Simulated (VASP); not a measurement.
# YS (Fm-3m) in VASP: relaxation of cell and atoms with PBEsol

Aim: the relaxation of cell and atoms of YS with PBEsol.

Everything below comes from runs of VASP 6.6.1. Logs are shortened: lines on timing, memory, paths and dates and some standing lists are left out, and cuts for length are marked.

**1. The cell of the first run**

Symmetry: Fm-3m, No. 225, cubic system. Conventional cell: a = 5.487 Å, b = 5.487 Å, c = 5.487 Å, α = 90.00°, β = 90.00°, γ = 90.00°. Within 3.6 Å of Y (site symmetry m-3m) lie 6 S at 2.74 Å. S (site symmetry m-3m) has 6 Y at 2.74 Å within 3.6 Å.

**2. Relaxation of cell and atoms, PBEsol**

INCAR

```
  PREC = Accurate
  ENCUT = 500
  EDIFF = 1E-7
  ISMEAR = -1
  SIGMA = 0.1
  LREAL = False
  LASPH = True
  NELM = 120
  ALGO = Normal
  ISIF = 3
  LWAVE = False
  LCHARG = False
  GGA = PS
  IBRION = 2
  NSW = 100
  EDIFFG = -0.002
  GGA_COMPAT = False
  NELMIN = 4
```

KPOINTS

```
regular mesh
0
Gamma
  12 12 12
```

POSCAR

```
YS
1.0
    0.0000000000      2.7436500000      2.7436500000
    2.7436500000      0.0000000000      2.7436500000
    2.7436500000      2.7436500000      0.0000000000
Y S
1 1
Direct
    0.5000000000      0.5000000000      0.5000000000
    0.0000000000      0.0000000000      0.0000000000
```

Potentials or basis: VASP PAW PBE potentials, release 64 (Y_sv, S).

On the command line:

```sh
> cat potpaw_PBE.64/Y_sv/POTCAR potpaw_PBE.64/S/POTCAR > POTCAR
> mpirun -np 1 vasp_std > vasp.out
```

OUTCAR:

```text
PREC = Accurate
   ENCUT = 500
   EDIFF = 1E-7
   ISMEAR = -1
   LREAL = False
   LASPH = True
   NELM = 120
   ISIF = 3
   GGA = PS
   IBRION = 2
   NSW = 100
   EDIFFG = -0.002
   NELMIN = 4

 ion  position               nearest neighbor table
   1  0.500  0.500  0.500-   2 2.74   2 2.74   2 2.74   2 2.74   2 2.74   2 2.74
   2  0.000  0.000  0.000-   1 2.74   1 2.74   1 2.74   1 2.74   1 2.74   1 2.74

  LATTYP: Found a face centered cubic cell.
 ALAT       =     5.4873000000

  Lattice vectors:

 A1 = (   0.0000000000,   2.7436500000,   2.7436500000)
 A2 = (   2.7436500000,   0.0000000000,   2.7436500000)
 A3 = (   2.7436500000,   2.7436500000,   0.0000000000)

Analysis of symmetry for initial positions (statically):
=====================================================================
 Subroutine PRICEL returns:
 Original cell was already a primitive cell.

 Routine SETGRP: Setting up the symmetry group for a
 face centered cubic supercell.

 Subroutine GETGRP returns: Found 48 space group operations
 (whereof 48 operations were pure point group operations)
 out of a pool of 48 trial point group operations.

The static configuration has the point symmetry O_h .

Analysis of symmetry for dynamics (positions and initial velocities):
=====================================================================
 Subroutine PRICEL returns:
 Original cell was already a primitive cell.

 Routine SETGRP: Setting up the symmetry group for a
 face centered cubic supercell.

 Subroutine GETGRP returns: Found 48 space group operations
 (whereof 48 operations were pure point group operations)
 out of a pool of 48 trial point group operations.

The dynamic configuration has the point symmetry O_h .

 Subroutine INISYM returns: Found 48 space group operations
 (whereof 48 operations are pure point group operations),
 and found     1 'primitive' translations

----------------------------------------------------------------------------------------

                                     Primitive cell

  volume of cell :      41.3063

  direct lattice vectors                    reciprocal lattice vectors
     0.000000000  2.743650000  2.743650000    -0.182238988  0.182238988  0.182238988
     2.743650000  0.000000000  2.743650000     0.182238988 -0.182238988  0.182238988
     2.743650000  2.743650000  0.000000000     0.182238988  0.182238988 -0.182238988

  length of vectors
     3.880107040  3.880107040  3.880107040     0.315647187  0.315647187  0.315647187

  position of ions in fractional coordinates (direct lattice)
     0.500000000  0.500000000  0.500000000
     0.000000000  0.000000000  0.000000000

  ion indices of the primitive-cell ions
   primitive index   ion index
                 1           1
                 2           2

----------------------------------------------------------------------------------------

 KPOINTS: regular mesh

Automatic generation of k-mesh.
 Grid dimensions read from file:
 generate k-points for:   12   12   12

 Generating k-lattice:

  Cartesian coordinates                     Fractional coordinates (reciprocal lattice)
    -0.015186582  0.015186582  0.015186582     0.083333333  0.000000000  0.000000000
     0.015186582 -0.015186582  0.015186582     0.000000000  0.083333333  0.000000000
     0.015186582  0.015186582 -0.015186582     0.000000000  0.000000000  0.083333333

  Length of vectors
     0.026303932  0.026303932  0.026303932

  Shift w.r.t. Gamma in fractional coordinates (k-lattice)
     0.000000000  0.000000000  0.000000000

 Subroutine IBZKPT returns following result:
 ===========================================

 Found     72 irreducible k-points:

 Following reciprocal coordinates:
            Coordinates               Weight
  0.000000  0.000000  0.000000      1.000000
  0.083333  0.000000  0.000000      8.000000
  0.166667  0.000000  0.000000      8.000000
  0.250000  0.000000  0.000000      8.000000
  0.333333  0.000000  0.000000      8.000000
  0.416667  0.000000  0.000000      8.000000
[... 16 lines left out ...]
  0.500000  0.166667  0.000000     24.000000
 -0.416667  0.166667  0.000000     24.000000
 [... further k-points ...]
   k-points           NKPTS =     72   k-points in BZ     NKDIM =     72   number of bands    NBANDS=     12
   number of dos      NEDOS =    301   number of ions     NIONS =      2
   total plane-waves  NPLWV =  21952
   dimension x,y,z NGX =    28 NGY =   28 NGZ =   28
   dimension x,y,z NGXF=    56 NGYF=   56 NGZF=   56
   ions per type =               1   1
   NGX,Y,Z   is equivalent  to a cutoff of  12.00, 12.00, 12.00 a.u.
   NGXF,Y,Z  is equivalent  to a cutoff of  23.99, 23.99, 23.99 a.u.
 SYSTEM =  unknown system
   PREC   = accura    normal or accurate (medium, high low for compatibility)
   ISTART =      0    job   : 0-new  1-cont  2-samecut
   ICHARG =      2    charge: 1-file 2-atom 10-const
   ISPIN  =      1    spin polarized calculation?
   LNONCOLLINEAR =      F non collinear calculations
   LSORBIT =      F    spin-orbit coupling
   LASPH  =      T    aspherical Exc in radial PAW
   ENCUT  =  500.0 eV  36.75 Ry    6.06 a.u.   7.07  7.07  7.07*2*pi/ulx,y,z
   NELM   =    120;   NELMIN=  4; NELMDL= -5     # of ELM steps
   EDIFF  = 0.1E-06   stopping-criterion for ELM
   LREAL  =      F    real-space projection
   EDIFFG = -.2E-02   stopping-criterion for IOM
   NSW    =    100    number of steps for IOM
   IBRION =      2    ionic relax: 0-MD 1-quasi-New 2-CG
   NFREE  =      1    steps in history (QN), initial steepest desc. (CG)
   ISIF   =      3    stress and relaxation
   ISYM   =      2    0-nonsym 1-usesym 2-fastsym
   POTIM  = 0.5000    time-step for ionic-motion
   TEBEG  =    0.0;   TEEND  =   0.0 temperature during run
   PSTRESS=    0.0 pullay stress
   NELECT =      17.0000    total number of electrons
   NUPDOWN=      -1.0000    fix difference up-down
   EMIN   =  10.00;   EMAX   =-10.00  energy-range for DOS
   EFERMI =   0.00;   METHOD = LEGACY
   ISMEAR =    -1;   SIGMA  =   0.10  broadening in eV -4-tet -1-fermi 0-gaus
   EFERMI_NEDOS =   21; number of points for ismear=-14 and -15
   IALGO  =     38    algorithm
   IMIX   =      4    mixing-type and parameters
     AMIX     =   0.40;   BMIX     =  1.00
     AMIX_MAG =   1.60;   BMIX_MAG =  1.00
  volume/ion in A,a.u.               =      20.65       139.37
  Fermi-wavevector in a.u.,A,eV,Ry     =   1.217734  2.301184 20.175754  1.482876
  Thomas-Fermi vector in A             =   2.353044
   LORBIT       =      0    0 simple, 1 ext, 2 COOP (PROOUT), +10 PAW based schemes
   GGA     = PS    functional components
   LHFCALC =     F    Hartree Fock is set to
   AEXX    =    0.0000 exact exchange contribution
   IVDW    =     0    specifies the selected vdW correction
   LEPSILON=     F    determine dielectric tensor
   LRPA    =     F    only Hartree local field effects (RPA)
 conjugate gradient relaxation of ions
 non-spin polarized calculation
  energy-cutoff  :      500.00
  volume of cell :       41.31
 maximum number of plane-waves:      1067
   NGX = 15   NGY = 15   NGZ = 15

--------------------------------------- Ionic step        1  -------------------------------------------

 number of electron      16.9999999 magnetization

 Free energy of the ion-electron system (eV)
  ---------------------------------------------------
  ext. energy  EPLUGINS =         0.00000000
  ---------------------------------------------------
  free energy    TOTEN  =       -15.48819779 eV

  energy without entropy =      -15.46181586  energy(sigma->0) =      -15.47500682

------------------------ aborting loop because EDIFF is reached ----------------------------------------

  FORCE on cell =-STRESS in cart. coord.  units (eV):
  Direction    XX          YY          ZZ          XY          YZ          ZX
  --------------------------------------------------------------------------------------
  -------------------------------------------------------------------------------------
  Total       -0.3940554     -0.3940554     -0.3940554     -0.0000000     -0.0000000     -0.0000000
  in kB      -15.2845184    -15.2845184    -15.2845184     -0.0000000     -0.0000000     -0.0000000
  external PRESSURE =     -15.2845184 kB  Pullay stress =       0.0000000 kB

 VOLUME and BASIS-vectors are now :
 -----------------------------------------------------------------------------
  energy-cutoff  :      500.00
  volume of cell :       41.31
      direct lattice vectors                 reciprocal lattice vectors
     0.000000000  2.743650000  2.743650000    -0.182238988  0.182238988  0.182238988
     2.743650000  0.000000000  2.743650000     0.182238988 -0.182238988  0.182238988
     2.743650000  2.743650000  0.000000000     0.182238988  0.182238988 -0.182238988
[... 37 lines left out ...]
 POSITION                                       TOTAL-FORCE (eV/Angst)
 -----------------------------------------------------------------------------------
      2.71757      2.71757      2.71757        -0.000000      0.000000      0.000000
      2.71757      2.71757     -0.00000         0.000000     -0.000000     -0.000000
 -----------------------------------------------------------------------------------
    total drift:                                0.000000      0.000000      0.000000

  FREE ENERGIE OF THE ION-ELECTRON SYSTEM (eV)
  ---------------------------------------------------
  free  energy   TOTEN  =       -15.4889025543 eV

  energy  without entropy=      -15.4636658429  energy(sigma->0) =      -15.47628420

--------------------------------------- Ionic step        3  -------------------------------------------

 number of electron      16.9999998 magnetization

 Free energy of the ion-electron system (eV)
  ---------------------------------------------------
  ext. energy  EPLUGINS =         0.00000000
  ---------------------------------------------------
  free energy    TOTEN  =       -15.49124458 eV

  energy without entropy =      -15.46548032  energy(sigma->0) =      -15.47836245

 E-fermi :   6.8510     XC(G=0): -10.7551

 val. band max:        6.7947313988   @ k =   0.0833   0.0000   0.0000
 cond. band min:       6.8625101582   @ k =  -0.0833   0.0833   0.0000
 fundamental gap:      0.0677787594
 Fermi energy:         6.8509554772

 k-point     1 :       0.0000    0.0000    0.0000
  band No.  band energies     occupation
      1     -36.3467      2.00000
      2     -16.3065      2.00000
      3     -16.3065      2.00000
      4     -16.3065      2.00000
      5      -8.2903      2.00000
      6       3.4692      2.00000
      7       3.4692      2.00000
      8       3.4692      2.00000
      9       6.6473      1.76926
     10       6.6473      1.76926
     11       6.6473      1.76926
     12       7.5094      0.00276

 k-point     2 :       0.0833    0.0000    0.0000
  band No.  band energies     occupation
      1     -36.3445      2.00000
      2     -16.3413      2.00000
      3     -16.3088      2.00000
      4     -16.3088      2.00000
      5      -8.2059      2.00000
      6       3.0543      2.00000
      7       3.2522      2.00000
      8       3.2522      2.00000
      9       6.7403      1.50291
     10       6.7947      1.27394
     11       6.7947      1.27394
     12       7.8481      0.00009
[... 316 lines left out ...]
 k-point    24 :      -0.4167    0.1667    0.0000
  band No.  band energies     occupation
      1     -36.3111      2.00000
      2     -16.7276      2.00000
      3     -16.4156      2.00000
      4     -16.3565      2.00000
      5      -7.0501      2.00000
      6       0.0670      2.00000
      7       1.6109      2.00000
      8       1.6655      2.00000
      9       8.2701      0.00000
     10       8.9892      0.00000
     11       9.4325      0.00000
     12      10.8739      0.00000

 [... further k-points ...]

------------------------ aborting loop because EDIFF is reached ----------------------------------------

  FORCE on cell =-STRESS in cart. coord.  units (eV):
  Direction    XX          YY          ZZ          XY          YZ          ZX
  --------------------------------------------------------------------------------------
  -------------------------------------------------------------------------------------
  Total        0.0001939      0.0001939      0.0001939     -0.0000000     -0.0000000      0.0000000
  in kB        0.0076389      0.0076389      0.0076389     -0.0000000     -0.0000000      0.0000000
  external PRESSURE =       0.0076389 kB  Pullay stress =       0.0000000 kB

 VOLUME and BASIS-vectors are now :
 -----------------------------------------------------------------------------
  energy-cutoff  :      500.00
  volume of cell :       40.68
      direct lattice vectors                 reciprocal lattice vectors
    -0.000000000  2.729670649  2.729670649    -0.183172281  0.183172281  0.183172281
     2.729670649  0.000000000  2.729670649     0.183172281 -0.183172281  0.183172281
     2.729670649  2.729670649 -0.000000000     0.183172281  0.183172281 -0.183172281

 POSITION                                       TOTAL-FORCE (eV/Angst)
 -----------------------------------------------------------------------------------
      2.72967      2.72967      2.72967         0.000000      0.000000     -0.000000
      0.00000      0.00000      0.00000        -0.000000     -0.000000      0.000000
 -----------------------------------------------------------------------------------
    total drift:                                0.000000      0.000000      0.000000

  FREE ENERGIE OF THE ION-ELECTRON SYSTEM (eV)
  ---------------------------------------------------
  free  energy   TOTEN  =       -15.4912445778 eV

  energy  without entropy=      -15.4654803216  energy(sigma->0) =      -15.47836245

 reached required accuracy - stopping structural energy minimisation
```

It took 86 s on 1 thread of Intel Xeon 8481C, shared host; peak memory 0.2 GiB.

Results:

```
Free energy                           : -15.4912 eV
Relaxed volume                        : 20.34 Å³/atom
Relaxed cell                          : a = 3.860 Å, b = 3.860 Å, c = 3.860 Å, α = 60.00°, β = 60.00°, γ = 60.00°
Space group after relaxing (to 0.1 Å) : Fm-3m (No. 225)
Energy gained by relaxing             : 1.5 meV/atom
Ionic steps                           : 3
Pressure after relaxing               : 0.0 GPa
Band gap on the k mesh                : zero (an odd number of electrons rules out a gap without spin polarisation)
```

The path:
```
step  energy change (eV)  largest force (eV/Å)  pressure (GPa)  volume (Å³)
   1              0.0000                0.0000           -1.53        41.31
   2             -0.0007                0.0000            1.41        40.14
   3             -0.0030                0.0000            0.00        40.68
```

Final structure:
```xyz
2
Lattice="0.0000 2.7297 2.7297 2.7297 0.0000 2.7297 2.7297 2.7297 0.0000" Properties=species:S:1:pos:R:3 pbc="T T T"
Y     2.7297    2.7297    2.7297
S     0.0000    0.0000    0.0000
```

Caveat: the PAW data sets were made with another functional, which shifts forces and pressure a little; an odd number of electrons without spin polarisation forces a metal; a magnetic or distorted state may lie lower.

The gap in the log of VASP goes by the Fermi energy; the results here count the filled bands.